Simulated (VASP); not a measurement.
# TaO2 (P4_2/mnm) in VASP: further runs

The runs below take TaO2 through relaxation of shape and atoms at fixed volume, single point, with PBEsol.

Everything below comes from runs of VASP 6.6.1. Logs are shortened: lines on timing, memory, paths and dates and some standing lists are left out, and cuts for length are marked.

### 1 Starting point

The structure is tetragonal, space group P4_2/mnm (No. 136). Conventional cell: a = 5.045 Å, b = 5.045 Å, c = 2.910 Å, α = 90.00°, β = 90.00°, γ = 90.00°. Around Ta (site symmetry mmm) lie 6 O at 2.05 to 2.10 Å. Around O (site symmetry m2m) lie 3 Ta at 2.05 to 2.10 Å.

The cell comes from a database or a generator and needn't be the stable form of this composition.

### 2 Relaxation of shape and atoms at fixed volume, PBEsol

Contents of INCAR:

```
ALGO = Normal
EDIFF = 1E-7
EDIFFG = -0.01
ENCUT = 600
GGA = PS
IBRION = 2
ISIF = 4
ISMEAR = 0
LASPH = True
LCHARG = False
LREAL = False
LWAVE = False
NELM = 80
NSW = 50
PREC = Accurate
SIGMA = 0.1
```

Contents of KPOINTS:

```
k-points
0
Gamma
  8 8 12
```

Contents of POSCAR:

```
TaO2
1.0
    5.0447894284      0.0000000000      0.0000000000
    0.0000000000      5.0447894284      0.0000000000
    0.0000000000      0.0000000000      2.9104917365
Ta O
2 4
Direct
    0.0000000000      0.0000000000      0.5000000000
    0.5000000000      0.5000000000      0.0000000000
    0.7125683134      0.2874316866      0.5000000000
    0.2874316866      0.7125683134      0.5000000000
    0.2125683134      0.2125683134      0.0000000000
    0.7874316866      0.7874316866      0.0000000000
```

Potentials or basis: VASP PAW PBE potentials, release 64 (Ta_pv, O).

On the command line:

```bash
$ cat potpaw_PBE.64/Ta_pv/POTCAR potpaw_PBE.64/O/POTCAR > POTCAR
$ mpirun -np 1 vasp_std > vasp.out
```

OUTCAR:

```text
EDIFF = 1E-7
   EDIFFG = -0.01
   ENCUT = 600
   GGA = PS
   IBRION = 2
   ISIF = 4
   ISMEAR = 0
   LASPH = True
   LREAL = False
   NELM = 80
   NSW = 50
   PREC = Accurate

 ion  position               nearest neighbor table
   1  0.000  0.000  0.500-   3 2.05   4 2.05   5 2.10   6 2.10   5 2.10   6 2.10
   2  0.500  0.500  0.000-   5 2.05   6 2.05   3 2.10   4 2.10   3 2.10   4 2.10
   3  0.713  0.287  0.500-   1 2.05   2 2.10   2 2.10
   4  0.287  0.713  0.500-   1 2.05   2 2.10   2 2.10
   5  0.213  0.213  0.000-   2 2.05   1 2.10   1 2.10
   6  0.787  0.787  0.000-   2 2.05   1 2.10   1 2.10

  LATTYP: Found a simple tetragonal cell.
 ALAT       =     5.0447894284
 C/A-ratio  =     0.5769302719

  Lattice vectors:

 A1 = (   5.0447894284,   0.0000000000,   0.0000000000)
 A2 = (   0.0000000000,   5.0447894284,   0.0000000000)
 A3 = (   0.0000000000,   0.0000000000,   2.9104917365)

Analysis of symmetry for initial positions (statically):
=====================================================================
 Subroutine PRICEL returns:
 Original cell was already a primitive cell.

 Routine SETGRP: Setting up the symmetry group for a
 simple tetragonal supercell.

 Subroutine GETGRP returns: Found 16 space group operations
 (whereof  8 operations were pure point group operations)
 out of a pool of 16 trial point group operations.

The static configuration has the point symmetry D_2h.
 The point group associated with its full space group is D_4h.

Analysis of symmetry for dynamics (positions and initial velocities):
=====================================================================
 Subroutine PRICEL returns:
 Original cell was already a primitive cell.

 Routine SETGRP: Setting up the symmetry group for a
 simple tetragonal supercell.

 Subroutine GETGRP returns: Found 16 space group operations
 (whereof  8 operations were pure point group operations)
 out of a pool of 16 trial point group operations.

The dynamic configuration has the point symmetry D_2h.
 The point group associated with its full space group is D_4h.

 Subroutine INISYM returns: Found 16 space group operations
 (whereof  8 operations are pure point group operations),
 and found     1 'primitive' translations

----------------------------------------------------------------------------------------

                                     Primitive cell

  volume of cell :      74.0717

  direct lattice vectors                    reciprocal lattice vectors
     5.044789428  0.000000000  0.000000000     0.198224329  0.000000000  0.000000000
     0.000000000  5.044789428  0.000000000     0.000000000  0.198224329  0.000000000
     0.000000000  0.000000000  2.910491737     0.000000000  0.000000000  0.343584552

  length of vectors
     5.044789428  5.044789428  2.910491737     0.198224329  0.198224329  0.343584552

  position of ions in fractional coordinates (direct lattice)
     0.000000000  0.000000000  0.500000000
     0.500000000  0.500000000  0.000000000
     0.712568313  0.287431687  0.500000000
     0.287431687  0.712568313  0.500000000
     0.212568313  0.212568313  0.000000000
     0.787431687  0.787431687  0.000000000

  ion indices of the primitive-cell ions
   primitive index   ion index
                 1           1
                 2           2
                 3           3
                 4           4
                 5           5
                 6           6

----------------------------------------------------------------------------------------

 KPOINTS: k-points

Automatic generation of k-mesh.
 Grid dimensions read from file:
 generate k-points for:    8    8   12

 Generating k-lattice:

  Cartesian coordinates                     Fractional coordinates (reciprocal lattice)
     0.024778041  0.000000000  0.000000000     0.125000000  0.000000000  0.000000000
     0.000000000  0.024778041  0.000000000     0.000000000  0.125000000  0.000000000
     0.000000000  0.000000000  0.028632046     0.000000000  0.000000000  0.083333333

  Length of vectors
     0.024778041  0.024778041  0.028632046

  Shift w.r.t. Gamma in fractional coordinates (k-lattice)
     0.000000000  0.000000000  0.000000000

 Subroutine IBZKPT returns following result:
 ===========================================

 Found    105 irreducible k-points:

 Following reciprocal coordinates:
            Coordinates               Weight
  0.000000  0.000000  0.000000      1.000000
  0.125000  0.000000  0.000000      4.000000
  0.250000  0.000000  0.000000      4.000000
  0.375000  0.000000  0.000000      4.000000
  0.500000  0.000000  0.000000      2.000000
  0.125000  0.125000  0.000000      4.000000
[... 16 lines left out ...]
  0.375000  0.125000  0.083333     16.000000
  0.500000  0.125000  0.083333      8.000000
 [... further k-points ...]
   k-points           NKPTS =    105   k-points in BZ     NKDIM =    105   number of bands    NBANDS=     27
   number of dos      NEDOS =    301   number of ions     NIONS =      6
   total plane-waves  NPLWV =  38400
   dimension x,y,z NGX =    40 NGY =   40 NGZ =   24
   dimension x,y,z NGXF=    80 NGYF=   80 NGZF=   48
   ions per type =               2   4
   NGX,Y,Z   is equivalent  to a cutoff of  13.18, 13.18, 13.71 a.u.
   NGXF,Y,Z  is equivalent  to a cutoff of  26.36, 26.36, 27.42 a.u.
 SYSTEM =  unknown system
   PREC   = accura    normal or accurate (medium, high low for compatibility)
   ISTART =      0    job   : 0-new  1-cont  2-samecut
   ICHARG =      2    charge: 1-file 2-atom 10-const
   ISPIN  =      1    spin polarized calculation?
   LNONCOLLINEAR =      F non collinear calculations
   LSORBIT =      F    spin-orbit coupling
   LASPH  =      T    aspherical Exc in radial PAW
   ENCUT  =  600.0 eV  44.10 Ry    6.64 a.u.  10.08 10.08  5.81*2*pi/ulx,y,z
   NELM   =     80;   NELMIN=  2; NELMDL= -5     # of ELM steps
   EDIFF  = 0.1E-06   stopping-criterion for ELM
   LREAL  =      F    real-space projection
   EDIFFG = -.1E-01   stopping-criterion for IOM
   NSW    =     50    number of steps for IOM
   IBRION =      2    ionic relax: 0-MD 1-quasi-New 2-CG
   NFREE  =      1    steps in history (QN), initial steepest desc. (CG)
   ISIF   =      4    stress and relaxation
   ISYM   =      2    0-nonsym 1-usesym 2-fastsym
   POTIM  = 0.5000    time-step for ionic-motion
   TEBEG  =    0.0;   TEEND  =   0.0 temperature during run
   PSTRESS=    0.0 pullay stress
   NELECT =      46.0000    total number of electrons
   NUPDOWN=      -1.0000    fix difference up-down
   EMIN   =  10.00;   EMAX   =-10.00  energy-range for DOS
   EFERMI =   0.00;   METHOD = LEGACY
   ISMEAR =     0;   SIGMA  =   0.10  broadening in eV -4-tet -1-fermi 0-gaus
   EFERMI_NEDOS =   21; number of points for ismear=-14 and -15
   IALGO  =     38    algorithm
   IMIX   =      4    mixing-type and parameters
     AMIX     =   0.40;   BMIX     =  1.00
     AMIX_MAG =   1.60;   BMIX_MAG =  1.00
  volume/ion in A,a.u.               =      12.35        83.31
  Fermi-wavevector in a.u.,A,eV,Ry     =   1.396722  2.639422 26.542683  1.950832
  Thomas-Fermi vector in A             =   2.520048
   LORBIT       =      0    0 simple, 1 ext, 2 COOP (PROOUT), +10 PAW based schemes
   GGA     = PS    functional components
   LHFCALC =     F    Hartree Fock is set to
   AEXX    =    0.0000 exact exchange contribution
   IVDW    =     0    specifies the selected vdW correction
   LEPSILON=     F    determine dielectric tensor
   LRPA    =     F    only Hartree local field effects (RPA)
 conjugate gradient relaxation of ions
 non-spin polarized calculation
 Gauss-broadening in eV      SIGMA  =   0.10
  energy-cutoff  :      600.00
  volume of cell :       74.07
 maximum number of plane-waves:      2519
   NGX = 21   NGY = 21   NGZ = 11

--------------------------------------- Ionic step        1  -------------------------------------------

 number of electron      46.0000003 magnetization

 Free energy of the ion-electron system (eV)
  ---------------------------------------------------
  ext. energy  EPLUGINS =         0.00000000
  ---------------------------------------------------
  free energy    TOTEN  =       -61.60143748 eV

  energy without entropy =      -61.58443641  energy(sigma->0) =      -61.59293695

------------------------ aborting loop because EDIFF is reached ----------------------------------------

  FORCE on cell =-STRESS in cart. coord.  units (eV):
  Direction    XX          YY          ZZ          XY          YZ          ZX
  --------------------------------------------------------------------------------------
  -------------------------------------------------------------------------------------
  Total       -6.3264405     -6.3264405     -6.3329483      0.0000000      0.0000000      0.0000000
  in kB     -136.8414150   -136.8414150   -136.9821790      0.0000000      0.0000000      0.0000000
  external PRESSURE =    -136.8883364 kB  Pullay stress =       0.0000000 kB
[... 105 lines left out ...]
  energy  without entropy=      -61.5860017647  energy(sigma->0) =      -61.59418587

--------------------------------------- Ionic step        4  -------------------------------------------

 number of electron      46.0000000 magnetization

 Free energy of the ion-electron system (eV)
  ---------------------------------------------------
  ext. energy  EPLUGINS =         0.00000000
  ---------------------------------------------------
  free energy    TOTEN  =       -61.60260847 eV

  energy without entropy =      -61.58645576  energy(sigma->0) =      -61.59453211

 E-fermi :   5.0284     XC(G=0): -11.4183

 val. band max:        5.0228253198   @ k =   0.5000   0.2500   0.4167
 cond. band min:       5.0298187161   @ k =   0.2500   0.1250   0.5000
 fundamental gap:      0.0069933963
 Fermi energy:         5.0283576266

 k-point     1 :       0.0000    0.0000    0.0000
  band No.  band energies     occupation
      1     -31.4658      2.00000
      2     -31.4658      2.00000
      3     -31.1888      2.00000
      4     -31.1888      2.00000
      5     -30.9130      2.00000
      6     -30.8898      2.00000
[... 709 lines left out ...]
     26       6.8081      0.00000
     27       7.3360      0.00000

 [... further k-points ...]

------------------------ aborting loop because EDIFF is reached ----------------------------------------

  FORCE on cell =-STRESS in cart. coord.  units (eV):
  Direction    XX          YY          ZZ          XY          YZ          ZX
  --------------------------------------------------------------------------------------
  -------------------------------------------------------------------------------------
  Total       -6.2651593     -6.2651593     -6.2124446      0.0000000      0.0000000      0.0000000
  in kB     -135.5158974   -135.5158974   -134.3756741      0.0000000      0.0000000      0.0000000
  external PRESSURE =    -135.1358230 kB  Pullay stress =       0.0000000 kB
[... 21 lines left out ...]
  FREE ENERGIE OF THE ION-ELECTRON SYSTEM (eV)
  ---------------------------------------------------
  free  energy   TOTEN  =       -61.6026084743 eV

  energy  without entropy=      -61.5864557554  energy(sigma->0) =      -61.59453211

 reached required accuracy - stopping structural energy minimisation
```

Run time: 10 min. Hardware: 1 thread of Intel Xeon 8259CL, shared host; peak memory 0.35 GiB.

What came out:

```yaml
Free_energy: -61.6026 eV
Energy_gained_by_relaxing: 0.2 meV/atom
Ionic_steps: 4
Pressure_after_relaxing: -13.5 GPa
Band_gap_on_the_k_mesh: none (metal or under the smearing width)
```

Forces in eV/Å, atoms in the order of the input:
```
Ta   0.000  0.000  0.000
Ta   0.000  0.000  0.000
O    0.002 -0.002  0.000
O   -0.002  0.002  0.000
O    0.002  0.002  0.000
O   -0.002 -0.002  0.000
```

The path:
```
step  energy change (eV)  largest force (eV/Å)  pressure (GPa)  volume (Å³)
   1              0.0000                0.0774          -13.69        74.07
   2             -0.0008                0.0300          -13.59        74.07
   3             -0.0009                0.0006          -13.53        74.07
   4             -0.0012                0.0022          -13.51        74.07
```

Final structure:
```xyz
6
Lattice="5.0410 0.0000 0.0000 0.0000 5.0410 0.0000 0.0000 0.0000 2.9149" Properties=species:S:1:pos:R:3 pbc="T T T"
Ta    5.0410    0.0000    1.4574
Ta    2.5205    2.5205    2.9149
O     3.5868    1.4542    1.4574
O     1.4542    3.5868    1.4574
O     1.0663    1.0663    0.0000
O     3.9747    3.9747    2.9149
```

Levels at points of the mesh, in eV from the Fermi level:
```
           k point  band 21  band 22  band 23  band 24  band 25  band 26
(0.00, 0.00, 0.00)    -3.62    -3.11    -1.58    -1.25     0.44     1.54
(0.50, 0.00, 0.00)    -3.79    -3.79    -0.68    -0.68     2.11     2.11
(0.50, 0.50, 0.00)    -3.95    -3.95    -1.45    -1.45     1.59     1.59
(0.00, 0.00, 0.50)    -4.33    -4.33     1.06     1.06     1.38     1.38
(0.50, 0.00, 0.50)    -4.11    -4.11    -0.52    -0.52     2.00     2.00
(0.50, 0.50, 0.50)    -3.76    -3.76     0.62     0.62     0.95     0.95
```

Caveat: the PAW data sets were made with another functional, which shifts forces and pressure a little. Spin-orbit coupling is left out, which matters for the levels of Ta.

### 3 Single point, PBEsol

This run uses another cell than the first one, of 11.65 Å³/atom, 0.943 times its volume.

Contents of INCAR:

```
PREC     = Accurate       # precision mode
ENCUT    = 520            # plane-wave cutoff, eV
EDIFF    = 1E-6           # SCF threshold, eV
ISMEAR   = 0              # smearing method
SIGMA    = 0.1            # smearing width, eV
LREAL    = False          # projectors in reciprocal space
LASPH    = True           # aspherical terms in the spheres
NELM     = 100            # most SCF steps
ALGO     = Normal         # electronic algorithm
ISIF     = 2              # what is computed and relaxed
LWAVE    = False          # write WAVECAR
LCHARG   = False          # write CHGCAR
GGA      = PS             # functional
NBANDS   = 32             # bands
```

Contents of KPOINTS:

```
Automatic mesh
0
Gamma
  8 8 12
```

Contents of POSCAR:

```
TaO2
1.0
    4.9509447961      0.0000000000      0.0000000000
    0.0000000000      4.9509447961      0.0000000000
    0.0000000000      0.0000000000      2.8508241280
Ta O
2 4
Direct
    0.0000000000      0.0000000000      0.5000000000
    0.5000000000      0.5000000000      0.0000000000
    0.7134360101      0.2865639899      0.5000000000
    0.2865639899      0.7134360101      0.5000000000
    0.2134360101      0.2134360101      0.0000000000
    0.7865639899      0.7865639899      0.0000000000
```

Potentials or basis: VASP PAW PBE potentials, release 64 (Ta_pv, O).

On the command line:

```bash
$ cat potpaw_PBE.64/Ta_pv/POTCAR potpaw_PBE.64/O/POTCAR > POTCAR
$ mpirun -np 1 vasp_std > vasp.out
```

It took 3 min on 1 thread of Intel Xeon 6975P-C, shared host; peak memory 0.32 GiB.

Results (log left out):

```
Free energy            : -61.7622 eV
Pressure               : 0.8 GPa
Band gap on the k mesh : none (metal or under the smearing width)
```

Stress tensor (GPa, compression positive):
```
0.72 0.00 0.00
0.00 0.72 0.00
0.00 0.00 0.90
```

Levels at points of the mesh, in eV from the Fermi level:
| k point | band 21 | band 22 | band 23 | band 24 | band 25 | band 26 |
| --- | --- | --- | --- | --- | --- | --- |
| (0.00, 0.00, 0.00) | -3.73 | -3.23 | -1.77 | -1.38 | 0.44 | 1.74 |
| (0.50, 0.00, 0.00) | -3.96 | -3.96 | -0.77 | -0.77 | 2.29 | 2.29 |
| (0.50, 0.50, 0.00) | -4.07 | -4.07 | -1.61 | -1.61 | 1.80 | 1.80 |
| (0.00, 0.00, 0.50) | -4.49 | -4.49 | 1.16 | 1.16 | 1.58 | 1.58 |
| (0.50, 0.00, 0.50) | -4.32 | -4.32 | -0.57 | -0.57 | 2.21 | 2.21 |
| (0.50, 0.50, 0.50) | -3.91 | -3.91 | 0.67 | 0.67 | 1.07 | 1.07 |

Caveat: the PAW data sets were made with another functional, which shifts forces and pressure a little. Spin-orbit coupling is left out, which matters for the levels of Ta.
